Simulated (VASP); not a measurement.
# KCdF3 (P4mm) in VASP: a series of runs

Runs on KCdF3. Level: PBEsol. Tasks: single point.

Everything below comes from runs of VASP 6.6.1. Logs are shortened: lines on timing, memory, paths and dates and some standing lists are left out, and cuts for length are marked.

## (1) The cell of the first run

It takes space group P4mm (No. 99, tetragonal). Conventional cell: a = 4.382 Å, b = 4.382 Å, c = 4.382 Å, α = 90.00°, β = 90.00°, γ = 90.00°. K (site symmetry 4mm) has 12 F at 3.10 Å and 8 Cd at 3.68 to 3.91 Å within 4.1 Å. Cd (site symmetry 4mm) has 6 F at 1.99 to 2.39 Å within 2.6 Å. Within 2.6 Å of F (site symmetry 4mm) lie 2 Cd at 1.99 to 2.39 Å. F (site symmetry 2mm) has 2 Cd at 2.20 Å within 2.9 Å.

## (2) Single point, PBEsol

Contents of INCAR:

```
SYSTEM = KCdF3
PREC = Accurate ; ENCUT = 520
EDIFF = 1E-7 ; ISMEAR = 0
SIGMA = 0.05 ; LREAL = .False.
LASPH = .True. ; NELM = 60
ALGO = Normal ; ISIF = 2
LWAVE = .False. ; LCHARG = .False.
GGA = PS ; NBANDS = 29
```

Contents of KPOINTS:

```
regular mesh
0
Gamma
  6 6 6
  0 0 0
```

Contents of POSCAR:

```
KCdF3
1.0
    4.3820890200      0.0000000000      0.0000000000
    0.0000000000      4.3820890200      0.0000000000
    0.0000000000      0.0000000000      4.3820890200
K Cd F
1 1 3
Direct
    0.0000000000      0.0000000000      0.0000000000
    0.5456403325      0.5000000000      0.5000000000
    0.0000000000      0.5000000000      0.5000000000
    0.5000000000      0.0000000000      0.5000000000
    0.5000000000      0.5000000000      0.0000000000
```

Potentials or basis: VASP PAW PBE potentials, release 64 (K_sv, Cd, F).

Command:

```bash
$ cat potpaw_PBE.64/K_sv/POTCAR potpaw_PBE.64/Cd/POTCAR potpaw_PBE.64/F/POTCAR > POTCAR
$ mpirun -np 1 vasp_std > vasp.out
```

OUTCAR:

```text
SYSTEM = KCdF3
   PREC = Accurate
   ENCUT = 520
   EDIFF = 1E-7
   ISMEAR = 0
   LREAL = .False.
   LASPH = .True.
   NELM = 60
   ISIF = 2
   GGA = PS

 ion  position               nearest neighbor table
   1  0.000  0.000  0.000-   2 3.68   2 3.68   2 3.68   2 3.68
   2  0.546  0.500  0.500-   3 1.99   4 2.20   5 2.20   5 2.20   4 2.20   3 2.39   1 3.68   1 3.68
                             1 3.68   1 3.68
   3  0.000  0.500  0.500-   2 1.99   2 2.39
   4  0.500  0.000  0.500-   2 2.20   2 2.20
   5  0.500  0.500  0.000-   2 2.20   2 2.20

  LATTYP: Found a simple cubic cell.
 ALAT       =     4.3820890200

  Lattice vectors:

 A1 = (   4.3820890200,   0.0000000000,   0.0000000000)
 A2 = (   0.0000000000,   4.3820890200,   0.0000000000)
 A3 = (   0.0000000000,   0.0000000000,   4.3820890200)

Analysis of symmetry for initial positions (statically):
=====================================================================
 Subroutine PRICEL returns:
 Original cell was already a primitive cell.

 Routine SETGRP: Setting up the symmetry group for a
 simple cubic supercell.

 Subroutine GETGRP returns: Found  8 space group operations
 (whereof  8 operations were pure point group operations)
 out of a pool of 48 trial point group operations.

The static configuration has the point symmetry C_4v.

Analysis of symmetry for dynamics (positions and initial velocities):
=====================================================================
 Subroutine PRICEL returns:
 Original cell was already a primitive cell.

 Routine SETGRP: Setting up the symmetry group for a
 simple cubic supercell.

 Subroutine GETGRP returns: Found  8 space group operations
 (whereof  8 operations were pure point group operations)
 out of a pool of 48 trial point group operations.

The dynamic configuration has the point symmetry C_4v.

 Subroutine INISYM returns: Found  8 space group operations
 (whereof  8 operations are pure point group operations),
 and found     1 'primitive' translations

----------------------------------------------------------------------------------------

                                     Primitive cell

  volume of cell :      84.1480

  direct lattice vectors                    reciprocal lattice vectors
     4.382089020  0.000000000  0.000000000     0.228201663  0.000000000  0.000000000
     0.000000000  4.382089020  0.000000000     0.000000000  0.228201663  0.000000000
     0.000000000  0.000000000  4.382089020     0.000000000  0.000000000  0.228201663

  length of vectors
     4.382089020  4.382089020  4.382089020     0.228201663  0.228201663  0.228201663

  position of ions in fractional coordinates (direct lattice)
     0.000000000  0.000000000  0.000000000
     0.545640332  0.500000000  0.500000000
     0.000000000  0.500000000  0.500000000
     0.500000000  0.000000000  0.500000000
     0.500000000  0.500000000  0.000000000

  ion indices of the primitive-cell ions
   primitive index   ion index
                 1           1
                 2           2
                 3           3
                 4           4
                 5           5

----------------------------------------------------------------------------------------

 KPOINTS: regular mesh

Automatic generation of k-mesh.
 Grid dimensions read from file:
 generate k-points for:    6    6    6

 Generating k-lattice:

  Cartesian coordinates                     Fractional coordinates (reciprocal lattice)
     0.038033610  0.000000000  0.000000000     0.166666667  0.000000000  0.000000000
     0.000000000  0.038033610  0.000000000     0.000000000  0.166666667  0.000000000
     0.000000000  0.000000000  0.038033610     0.000000000  0.000000000  0.166666667

  Length of vectors
     0.038033610  0.038033610  0.038033610

  Shift w.r.t. Gamma in fractional coordinates (k-lattice)
     0.000000000  0.000000000  0.000000000

 Subroutine IBZKPT returns following result:
 ===========================================

 Found     40 irreducible k-points:

 Following reciprocal coordinates:
            Coordinates               Weight
  0.000000  0.000000  0.000000      1.000000
  0.166667  0.000000  0.000000      2.000000
  0.000000  0.166667  0.000000      4.000000
  0.333333  0.000000  0.000000      2.000000
  0.000000  0.333333  0.000000      4.000000
  0.500000  0.000000  0.000000      1.000000
[... 16 lines left out ...]
  0.166667  0.166667  0.166667      8.000000
  0.333333  0.166667  0.166667      8.000000
 [... further k-points ...]
   k-points           NKPTS =     40   k-points in BZ     NKDIM =     40   number of bands    NBANDS=     29
   number of dos      NEDOS =    301   number of ions     NIONS =      5
   total plane-waves  NPLWV =  46656
   dimension x,y,z NGX =    36 NGY =   36 NGZ =   36
   dimension x,y,z NGXF=    72 NGYF=   72 NGZF=   72
   ions per type =               1   1   3
   NGX,Y,Z   is equivalent  to a cutoff of  13.66, 13.66, 13.66 a.u.
   NGXF,Y,Z  is equivalent  to a cutoff of  27.32, 27.32, 27.32 a.u.
 SYSTEM =  KCdF3
   PREC   = accura    normal or accurate (medium, high low for compatibility)
   ISTART =      0    job   : 0-new  1-cont  2-samecut
   ICHARG =      2    charge: 1-file 2-atom 10-const
   ISPIN  =      1    spin polarized calculation?
   LNONCOLLINEAR =      F non collinear calculations
   LSORBIT =      F    spin-orbit coupling
   LASPH  =      T    aspherical Exc in radial PAW
   ENCUT  =  520.0 eV  38.22 Ry    6.18 a.u.   8.15  8.15  8.15*2*pi/ulx,y,z
   NELM   =     60;   NELMIN=  2; NELMDL= -5     # of ELM steps
   EDIFF  = 0.1E-06   stopping-criterion for ELM
   LREAL  =      F    real-space projection
   EDIFFG = 0.1E-05   stopping-criterion for IOM
   NSW    =      0    number of steps for IOM
   IBRION =     -1    ionic relax: 0-MD 1-quasi-New 2-CG
   NFREE  =      0    steps in history (QN), initial steepest desc. (CG)
   ISIF   =      2    stress and relaxation
   ISYM   =      2    0-nonsym 1-usesym 2-fastsym
   POTIM  = 0.5000    time-step for ionic-motion
   TEBEG  =    0.0;   TEEND  =   0.0 temperature during run
   PSTRESS=    0.0 pullay stress
   NELECT =      42.0000    total number of electrons
   NUPDOWN=      -1.0000    fix difference up-down
   EMIN   =  10.00;   EMAX   =-10.00  energy-range for DOS
   EFERMI =   0.00;   METHOD = LEGACY
   ISMEAR =     0;   SIGMA  =   0.05  broadening in eV -4-tet -1-fermi 0-gaus
   EFERMI_NEDOS =   21; number of points for ismear=-14 and -15
   IALGO  =     38    algorithm
   IMIX   =      4    mixing-type and parameters
     AMIX     =   0.40;   BMIX     =  1.00
     AMIX_MAG =   1.60;   BMIX_MAG =  1.00
  volume/ion in A,a.u.               =      16.83       113.57
  Fermi-wavevector in a.u.,A,eV,Ry     =   1.298604  2.454006 22.944488  1.686372
  Thomas-Fermi vector in A             =   2.429922
   LORBIT       =      0    0 simple, 1 ext, 2 COOP (PROOUT), +10 PAW based schemes
   GGA     = PS    functional components
   LHFCALC =     F    Hartree Fock is set to
   AEXX    =    0.0000 exact exchange contribution
   IVDW    =     0    specifies the selected vdW correction
   LEPSILON=     F    determine dielectric tensor
   LRPA    =     F    only Hartree local field effects (RPA)
 non-spin polarized calculation
 Gauss-broadening in eV      SIGMA  =   0.05
  energy-cutoff  :      520.00
  volume of cell :       84.15
 maximum number of plane-waves:      2301
 NGX is ok and might be reduce to    36
   NGX = 17   NGY = 17   NGZ = 17

 number of electron      41.9999951 magnetization

 Free energy of the ion-electron system (eV)
  ---------------------------------------------------
  ext. energy  EPLUGINS =         0.00000000
  ---------------------------------------------------
  free energy    TOTEN  =       -19.92282926 eV

  energy without entropy =      -19.92282926  energy(sigma->0) =      -19.92282926

 E-fermi :  -1.3310     XC(G=0):  -9.2207

 val. band max:       -1.5496514572   @ k =   0.5000   0.5000   0.5000
 cond. band min:       1.4115058630   @ k =   0.0000   0.0000   0.0000
 fundamental gap:      2.9611573202
 Fermi energy:        -1.3310192947

 k-point     1 :       0.0000    0.0000    0.0000
  band No.  band energies     occupation
      1     -29.1017      2.00000
      2     -22.5329      2.00000
      3     -22.2014      2.00000
      4     -22.0726      2.00000
      5     -12.6314      2.00000
      6     -12.6314      2.00000
[... 21 lines left out ...]
     28       8.7096      0.00000
     29      10.5485      0.00000

 k-point     2 :       0.1667    0.0000    0.0000
  band No.  band energies     occupation
      1     -29.1003      2.00000
      2     -22.5018      2.00000
      3     -22.2139      2.00000
      4     -22.0715      2.00000
      5     -12.6279      2.00000
      6     -12.6279      2.00000
[... 21 lines left out ...]
     28       8.7475      0.00000
     29      10.6583      0.00000

 k-point     3 :       0.0000    0.1667    0.0000
  band No.  band energies     occupation
      1     -29.1003      2.00000
      2     -22.5225      2.00000
      3     -22.1901      2.00000
      4     -22.0754      2.00000
      5     -12.6362      2.00000
      6     -12.6278      2.00000
[... 21 lines left out ...]
     28       8.7556      0.00000
     29      10.5293      0.00000

 k-point     4 :       0.3333    0.0000    0.0000
  band No.  band energies     occupation
      1     -29.0975      2.00000
      2     -22.4266      2.00000
      3     -22.2525      2.00000
      4     -22.0694      2.00000
      5     -12.6354      2.00000
      6     -12.6210      2.00000
[... 21 lines left out ...]
     28       8.8277      0.00000
     29      10.5464      0.00000

 k-point     5 :       0.0000    0.3333    0.0000
  band No.  band energies     occupation
      1     -29.0974      2.00000
      2     -22.5036      2.00000
      3     -22.1624      2.00000
      4     -22.0850      2.00000
      5     -12.6459      2.00000
      6     -12.6207      2.00000
[... 21 lines left out ...]
     28       8.8465      0.00000
     29      10.4435      0.00000
[... 510 lines left out ...]
     28       9.2348      0.00000
     29       9.4895      0.00000

 k-point    22 :       0.0000    0.5000    0.5000
  band No.  band energies     occupation
      1     -29.0914      2.00000
      2     -22.4533      2.00000
      3     -22.0961      2.00000
      4     -22.0961      2.00000
      5     -12.6730      2.00000
      6     -12.6730      2.00000
[... 21 lines left out ...]
     28       9.2066      0.00000
     29       9.4682      0.00000

 k-point    23 :       0.1667    0.1667    0.1667
  band No.  band energies     occupation
      1     -29.0976      2.00000
      2     -22.4825      2.00000
      3     -22.1891      2.00000
      4     -22.0774      2.00000
      5     -12.6409      2.00000
      6     -12.6352      2.00000
[... 21 lines left out ...]
     28       8.7324      0.00000
     29      10.5161      0.00000

 k-point    24 :       0.3333    0.1667    0.1667
  band No.  band energies     occupation
      1     -29.0951      2.00000
      2     -22.4137      2.00000
      3     -22.2179      2.00000
      4     -22.0751      2.00000
      5     -12.6464      2.00000
      6     -12.6395      2.00000
[... 21 lines left out ...]
     28       8.8622      0.00000
     29      10.1751      0.00000

 [... further k-points ...]

------------------------ aborting loop because EDIFF is reached ----------------------------------------

  FORCE on cell =-STRESS in cart. coord.  units (eV):
  Direction    XX          YY          ZZ          XY          YZ          ZX
  --------------------------------------------------------------------------------------
  -------------------------------------------------------------------------------------
  Total        3.0122704      0.2504468      0.2504468      0.0000000     -0.0000000     -0.0000000
  in kB       57.3536357      4.7685067      4.7685067      0.0000000     -0.0000000     -0.0000000
  external PRESSURE =      22.2968830 kB  Pullay stress =       0.0000000 kB

 VOLUME and BASIS-vectors are now :
 -----------------------------------------------------------------------------
  energy-cutoff  :      520.00
  volume of cell :       84.15
      direct lattice vectors                 reciprocal lattice vectors
     4.382089020  0.000000000  0.000000000     0.228201663  0.000000000  0.000000000
     0.000000000  4.382089020  0.000000000     0.000000000  0.228201663  0.000000000
     0.000000000  0.000000000  4.382089020     0.000000000  0.000000000  0.228201663

 POSITION                                       TOTAL-FORCE (eV/Angst)
 -----------------------------------------------------------------------------------
      0.00000      0.00000      0.00000         0.155254      0.000000     -0.000000
      2.39104      2.19104      2.19104        -2.598187      0.000000      0.000000
      0.00000      2.19104      2.19104         2.497172      0.000000     -0.000000
      2.19104      0.00000      2.19104        -0.027119     -0.000000     -0.000000
      2.19104      2.19104      0.00000        -0.027119      0.000000     -0.000000
 -----------------------------------------------------------------------------------
    total drift:                                0.000187      0.000000      0.000001

  FREE ENERGIE OF THE ION-ELECTRON SYSTEM (eV)
  ---------------------------------------------------
  free  energy   TOTEN  =       -19.9228292598 eV

  energy  without entropy=      -19.9228292598  energy(sigma->0) =      -19.92282926
```

It took 58 s on 1 thread of Intel Xeon Platinum 8559C (Emerald Rapids), shared host; peak memory 0.26 GiB.

What came out:

* Free energy: -19.9228 eV
* Pressure: 2.2 GPa
* Largest force: 2.598 eV/Å
* Band gap on the k mesh: 2.96 eV, indirect (least direct gap 4.53 eV)

Forces on the atoms (eV/Å):
```
K    0.155  0.000  0.000
Cd  -2.598  0.000  0.000
F    2.497  0.000  0.000
F   -0.027  0.000  0.000
F   -0.027  0.000  0.000
```

Levels at points of the mesh, in eV from the valence-band top:
```
           k point  band 19  band 20  band 21  band 22  band 23  band 24
(0.00, 0.00, 0.00)    -1.71    -1.71    -1.57     2.96     8.14     8.15
(0.50, 0.00, 0.00)    -1.66    -1.66    -1.54     5.48     6.84     8.87
(0.00, 0.50, 0.00)    -1.63    -1.61    -1.60     5.49     6.83     8.89
(0.50, 0.50, 0.00)    -1.66    -1.49    -0.01     6.85     8.47     8.60
(0.00, 0.50, 0.50)    -1.67    -1.38    -0.06     6.84     8.51     8.51
(0.50, 0.50, 0.50)    -1.37    -0.06     0.00     7.62     7.62     7.67
```

Caveat: the cell differs from its parent crystal (all Cd atoms moved -0.200 Å, as atom 2 towards its neighbour atom 3 (F) at 2.191 Å); the PAW data sets were made with another functional, which shifts forces and pressure a little.

[end of part 1 of 2]
